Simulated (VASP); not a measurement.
# HfMo2 (Fd-3m) in VASP: a series of runs

The runs below take HfMo2 through single point, relaxation of cell and atoms, with PBEsol.

All numbers are computed with VASP 6.6.1; they aren't measurements. Logs are shortened: lines on timing, memory, paths and dates and some standing lists are left out, and cuts for length are marked.

### Step 1. The cell of the first run

The structure is cubic, space group Fd-3m (No. 227). The conventional cell has a = 7.492 Å, b = 7.492 Å, c = 7.492 Å, α = 90.00°, β = 90.00°, γ = 90.00°. Within 4.1 Å of Hf (site symmetry -43m) lie 12 Mo at 3.11 Å and 4 Hf at 3.24 Å. Within 3.5 Å of Mo (site symmetry -3m) lie 6 Mo at 2.65 Å and 6 Hf at 3.11 Å.

### Step 2. Single point, PBEsol

INCAR reads:

```
PREC     = Accurate       # precision mode
ENCUT    = 520            # plane-wave cutoff, eV
EDIFF    = 1E-7           # SCF threshold, eV
ISMEAR   = 0              # smearing method
SIGMA    = 0.1            # smearing width, eV
LREAL    = F              # projectors in reciprocal space
LASPH    = T              # aspherical terms in the spheres
NELM     = 80             # most SCF steps
ALGO     = Fast           # electronic algorithm
ISIF     = 2              # what is computed and relaxed
LWAVE    = F              # write WAVECAR
LCHARG   = T              # write CHGCAR
GGA      = PS             # functional
LELF     = T              # ELF
LVHAR    = T            
NBANDS   = 47             # bands
```

KPOINTS reads:

```
Automatic mesh
0
Gamma
  8 8 8
```

POSCAR reads:

```
HfMo2
1.0
    0.0000000000      3.7458438010      3.7458438010
    3.7458438010      0.0000000000      3.7458438010
    3.7458438010      3.7458438010      0.0000000000
Hf Mo
2 4
Direct
    0.5000000000      0.5000000000      0.5000000000
    0.7500000000      0.7500000000      0.7500000000
    0.1250000000      0.1250000000      0.1250000000
    0.6250000000      0.1250000000      0.1250000000
    0.1250000000      0.1250000000      0.6250000000
    0.1250000000      0.6250000000      0.1250000000
```

Potentials or basis: VASP PAW PBE potentials, release 64 (Hf_pv, Mo_sv).

Run with:

```console
$ cat potpaw_PBE.64/Hf_pv/POTCAR potpaw_PBE.64/Mo_sv/POTCAR > POTCAR
$ mpirun -np 1 vasp_std > vasp.out
```

OUTCAR:

```text
PREC = Accurate
   ENCUT = 520
   EDIFF = 1E-7
   ISMEAR = 0
   LREAL = F
   LASPH = T
   NELM = 80
   ISIF = 2
   GGA = PS

 ion  position               nearest neighbor table
   1  0.500  0.500  0.500-   3 3.11   5 3.11   6 3.11   3 3.11   4 3.11   5 3.11   3 3.11   4 3.11
                             6 3.11   4 3.11   5 3.11   6 3.11   2 3.24   2 3.24   2 3.24   2 3.24
   2  0.750  0.750  0.750-   4 3.11   5 3.11   6 3.11   3 3.11   4 3.11   6 3.11   3 3.11   4 3.11
                             5 3.11   3 3.11   5 3.11   6 3.11   1 3.24   1 3.24   1 3.24   1 3.24
   3  0.125  0.125  0.125-   4 2.65   5 2.65   6 2.65   5 2.65   6 2.65   4 2.65   1 3.11   2 3.11
                             1 3.11   2 3.11   1 3.11   2 3.11
   4  0.625  0.125  0.125-   3 2.65   5 2.65   6 2.65   3 2.65   5 2.65   6 2.65   2 3.11   1 3.11
                             1 3.11   2 3.11   2 3.11   1 3.11
   5  0.125  0.125  0.625-   3 2.65   3 2.65   4 2.65   6 2.65   6 2.65   4 2.65   1 3.11   2 3.11
                             1 3.11   2 3.11   1 3.11   2 3.11
   6  0.125  0.625  0.125-   3 2.65   5 2.65   3 2.65   4 2.65   5 2.65   4 2.65   2 3.11   1 3.11
                             2 3.11   2 3.11   1 3.11   1 3.11

  LATTYP: Found a face centered cubic cell.
 ALAT       =     7.4916876020

  Lattice vectors:

 A1 = (   0.0000000000,   3.7458438010,   3.7458438010)
 A2 = (   3.7458438010,   0.0000000000,   3.7458438010)
 A3 = (   3.7458438010,   3.7458438010,   0.0000000000)

Analysis of symmetry for initial positions (statically):
=====================================================================
 Subroutine PRICEL returns:
 Original cell was already a primitive cell.

 Routine SETGRP: Setting up the symmetry group for a
 face centered cubic supercell.

 Subroutine GETGRP returns: Found 48 space group operations
 (whereof 24 operations were pure point group operations)
 out of a pool of 48 trial point group operations.

The static configuration has the point symmetry T_d .
 The point group associated with its full space group is O_h .

Analysis of symmetry for dynamics (positions and initial velocities):
=====================================================================
 Subroutine PRICEL returns:
 Original cell was already a primitive cell.

 Routine SETGRP: Setting up the symmetry group for a
 face centered cubic supercell.

 Subroutine GETGRP returns: Found 48 space group operations
 (whereof 24 operations were pure point group operations)
 out of a pool of 48 trial point group operations.

The dynamic configuration has the point symmetry T_d .
 The point group associated with its full space group is O_h .

 Subroutine INISYM returns: Found 48 space group operations
 (whereof 24 operations are pure point group operations),
 and found     1 'primitive' translations

----------------------------------------------------------------------------------------
[... 107 lines left out ...]
   ISIF   =      2    stress and relaxation
   ISYM   =      2    0-nonsym 1-usesym 2-fastsym
   POTIM  = 0.5000    time-step for ionic-motion
   TEBEG  =    0.0;   TEEND  =   0.0 temperature during run
   PSTRESS=    0.0 pullay stress
   NELECT =      76.0000    total number of electrons
   NUPDOWN=      -1.0000    fix difference up-down
   EMIN   =  10.00;   EMAX   =-10.00  energy-range for DOS
   EFERMI =   0.00;   METHOD = LEGACY
   ISMEAR =     0;   SIGMA  =   0.10  broadening in eV -4-tet -1-fermi 0-gaus
   EFERMI_NEDOS =   21; number of points for ismear=-14 and -15
   IALGO  =     68    algorithm
   IMIX   =      4    mixing-type and parameters
     AMIX     =   0.40;   BMIX     =  1.00
     AMIX_MAG =   1.60;   BMIX_MAG =  1.00
  volume/ion in A,a.u.               =      17.52       118.23
  Fermi-wavevector in a.u.,A,eV,Ry     =   1.469331  2.776633 29.374083  2.158934
  Thomas-Fermi vector in A             =   2.584721
   LORBIT       =      0    0 simple, 1 ext, 2 COOP (PROOUT), +10 PAW based schemes
   GGA     = PS    functional components
   LHFCALC =     F    Hartree Fock is set to
   AEXX    =    0.0000 exact exchange contribution
   IVDW    =     0    specifies the selected vdW correction
   LEPSILON=     F    determine dielectric tensor
   LRPA    =     F    only Hartree local field effects (RPA)
 non-spin polarized calculation
 RMM-DIIS sequential band-by-band and
 Gauss-broadening in eV      SIGMA  =   0.10
  energy-cutoff  :      520.00
  volume of cell :      105.12
 maximum number of plane-waves:      2874
   NGX = 19   NGY = 19   NGZ = 19

 number of electron      76.0000001 magnetization

 Free energy of the ion-electron system (eV)
  ---------------------------------------------------
  ext. energy  EPLUGINS =         0.00000000
  ---------------------------------------------------
  free energy    TOTEN  =       -69.11716416 eV

  energy without entropy =      -69.10949191  energy(sigma->0) =      -69.11332804

 E-fermi :   9.0730     XC(G=0): -12.7452

 val. band max:        9.0530180277   @ k =   0.3750   0.3750   0.0000
 cond. band min:       9.1068794842   @ k =   0.1250   0.0000   0.0000
 fundamental gap:      0.0538614566
 Fermi energy:         9.0730320354

 k-point     1 :       0.0000    0.0000    0.0000
  band No.  band energies     occupation
      1     -51.5850      2.00000
      2     -51.2635      2.00000
      3     -51.2635      2.00000
      4     -51.2635      2.00000
      5     -26.9084      2.00000
      6     -26.0175      2.00000
[... 1189 lines left out ...]
     46      11.7553      0.00000
     47      11.8211      0.00000

 [... further k-points ...]
[... 5 lines left out ...]
  --------------------------------------------------------------------------------------
  -------------------------------------------------------------------------------------
  Total       -0.0296534     -0.0296534     -0.0296534      0.0000000      0.0000000      0.0000000
  in kB       -0.4519667     -0.4519667     -0.4519667      0.0000000      0.0000000      0.0000000
  external PRESSURE =      -0.4519667 kB  Pullay stress =       0.0000000 kB

 VOLUME and BASIS-vectors are now :
 -----------------------------------------------------------------------------
  energy-cutoff  :      520.00
  volume of cell :      105.12
      direct lattice vectors                 reciprocal lattice vectors
     0.000000000  3.745843801  3.745843801    -0.133481273  0.133481273  0.133481273
     3.745843801  0.000000000  3.745843801     0.133481273 -0.133481273  0.133481273
     3.745843801  3.745843801  0.000000000     0.133481273  0.133481273 -0.133481273

 POSITION                                       TOTAL-FORCE (eV/Angst)
 -----------------------------------------------------------------------------------
      3.74584      3.74584      3.74584         0.000000      0.000000      0.000000
      5.61877      5.61877      5.61877        -0.000000     -0.000000     -0.000000
      0.93646      0.93646      0.93646         0.000000     -0.000000      0.000000
      0.93646      2.80938      2.80938         0.000000     -0.000000      0.000000
      2.80938      2.80938      0.93646         0.000000     -0.000000      0.000000
      2.80938      0.93646      2.80938         0.000000     -0.000000      0.000000
 -----------------------------------------------------------------------------------
    total drift:                                0.000000     -0.000000      0.000000

  FREE ENERGIE OF THE ION-ELECTRON SYSTEM (eV)
  ---------------------------------------------------
  free  energy   TOTEN  =       -69.1171641638 eV

  energy  without entropy=      -69.1094919120  energy(sigma->0) =      -69.11332804
```

stdout:

```text
POSCAR found type information on POSCAR HfMo
 POSCAR found :  2 types and       6 ions
 scaLAPACK will be used
 -----------------------------------------------------------------------------
|                                                                             |
|                                                                             |
|     You enforced a specific xc type in the INCAR file but a different       |
|     I HOPE YOU KNOW WHAT YOU ARE DOING!                                     |
|                                                                             |
 -----------------------------------------------------------------------------

 LDA part: xc-table for (Slater+PW92), standard interpolation
 POSCAR, INCAR and KPOINTS ok, starting setup
 FFT: planning ... GRIDC
 FFT: planning ... GRID_SOFT
 FFT: planning ... GRID
 WAVECAR not read
 entering main loop
```

Wall time 6.4 min (1 thread of Oxide Virtual Turin-like, shared host); peak memory 0.26 GiB.

Results:

* Free energy: -69.1172 eV
* Pressure: 0.0 GPa
* Band gap on the k mesh: zero (bands 38 and 39 overlap by 1.48 eV)

Levels at points of the mesh, in eV from the Fermi level:
```tsv
k point	band 36	band 37	band 38	band 39	band 40	band 41
(0.00, 0.00, 0.00)	0.42	0.42	0.91	0.91	0.91	1.45
(0.50, 0.00, 0.00)	-1.10	-1.10	-0.82	1.53	1.53	1.59
(0.50, 0.50, 0.00)	-1.21	-1.19	-1.19	-0.55	-0.55	1.47
```

Caveat: the PAW data sets were made with another functional, which shifts forces and pressure a little; spin-orbit coupling is left out, which moves the levels of the heavy elements.

### Step 3. Single point, PBEsol (18.05 Å³/atom)

This run uses another cell than the first one, of 18.05 Å³/atom.

INCAR reads:

```
SYSTEM = HfMo2
PREC = Accurate
ENCUT = 520
EDIFF = 1E-6
ISMEAR = 0
SIGMA = 0.1
LREAL = .FALSE.
LASPH = .TRUE.
NELM = 60
ALGO = Fast
ISIF = 2
LWAVE = .FALSE.
LCHARG = .FALSE.
GGA = PS
NBANDS = 47
```

KPOINTS reads:

```
Automatic mesh
0
G
  8 8 8
  0 0 0
```

POSCAR, as its differences from that of step 2:

```diff
@@ -2,5 +2,5 @@
 1.0
-    0.0000000000      3.7458438010      3.7458438010
-    3.7458438010      0.0000000000      3.7458438010
-    3.7458438010      3.7458438010      0.0000000000
+    0.0000000000      3.7829337755      3.7829337755
+    3.7829337755      0.0000000000      3.7829337755
+    3.7829337755      3.7829337755      0.0000000000
 Hf Mo
```

Potentials or basis: VASP PAW PBE potentials, release 64 (Hf_pv, Mo_sv).

Run with:

```console
$ cat potpaw_PBE.64/Hf_pv/POTCAR potpaw_PBE.64/Mo_sv/POTCAR > POTCAR
$ mpirun -np 1 vasp_std > vasp.out
```

It took 4.8 min on 1 thread of Oxide Virtual Turin-like, shared host; peak memory 0.27 GiB.

It converged, with:

```yaml
Free_energy: -69.0575 eV
Pressure: -6.0 GPa
Band_gap_on_the_k_mesh: zero (bands 38 and 39 overlap by 1.44 eV)
```

Levels at points of the mesh, in eV from the Fermi level:
| k point | band 35 | band 36 | band 37 | band 38 | band 39 | band 40 | band 41 | band 42 |
| --- | --- | --- | --- | --- | --- | --- | --- | --- |
| (0.00, 0.00, 0.00) | 0.39 | 0.39 | 0.39 | 0.91 | 0.91 | 0.91 | 1.43 | 1.43 |
| (0.50, 0.00, 0.00) | -1.26 | -1.06 | -1.06 | -0.82 | 1.50 | 1.50 | 1.58 | 1.58 |
| (0.50, 0.50, 0.00) | -1.19 | -1.19 | -1.19 | -1.19 | -0.51 | -0.51 | 1.45 | 1.45 |

Caveat: the cell stands under tension; the PAW data sets were made with another functional, which shifts forces and pressure a little; spin-orbit coupling is left out, which moves the levels of the heavy elements.

### Step 4. Single point, PBEsol (18.57 Å³/atom)

This run uses another cell than the first one, of 18.57 Å³/atom.

INCAR reads:

```
SYSTEM = HfMo2
PREC = Accurate
ENCUT = 520
EDIFF = 1E-6
ISMEAR = 0
SIGMA = 0.1
LREAL = .False.
LASPH = .True.
NELM = 80
ALGO = Fast
ISIF = 2
LWAVE = .False.
LCHARG = .False.
GGA = PS
NBANDS = 47
```

KPOINTS reads:

```
Automatic mesh
0
Gamma
  8 8 8
  0 0 0
```

POSCAR, as its differences from that of step 3:

```diff
@@ -2,5 +2,5 @@
 1.0
-    0.0000000000      3.7829337755      3.7829337755
-    3.7829337755      0.0000000000      3.7829337755
-    3.7829337755      3.7829337755      0.0000000000
+    0.0000000000      3.8193103703      3.8193103703
+    3.8193103703      0.0000000000      3.8193103703
+    3.8193103703      3.8193103703      0.0000000000
 Hf Mo
```

Run with:

```console
$ cat potpaw_PBE.64/Hf_pv/POTCAR potpaw_PBE.64/Mo_sv/POTCAR > POTCAR
$ mpirun -np 1 vasp_std > vasp.out
```

Wall time 5.3 min (1 thread of Oxide Virtual Turin-like, shared host); peak memory 0.27 GiB.

The run converged. Its results:

* Free energy: -68.8893 eV
* Pressure: -11.1 GPa
* Band gap on the k mesh: zero (bands 38 and 39 overlap by 1.41 eV)

Levels at points of the mesh, in eV from the Fermi level:
| k point | band 35 | band 36 | band 37 | band 38 | band 39 | band 40 | band 41 | band 42 |
| --- | --- | --- | --- | --- | --- | --- | --- | --- |
| (0.00, 0.00, 0.00) | 0.37 | 0.37 | 0.37 | 0.91 | 0.91 | 0.91 | 1.40 | 1.40 |
| (0.50, 0.00, 0.00) | -1.20 | -1.02 | -1.02 | -0.82 | 1.47 | 1.47 | 1.56 | 1.56 |
| (0.50, 0.50, 0.00) | -1.17 | -1.17 | -1.15 | -1.15 | -0.48 | -0.48 | 1.43 | 1.43 |

Caveat: the cell stands under tension; the PAW data sets were made with another functional, which shifts forces and pressure a little; spin-orbit coupling is left out, which moves the levels of the heavy elements.

[end of part 1 of 2]

The gap in the log of VASP goes by the Fermi energy; the results here count the filled bands.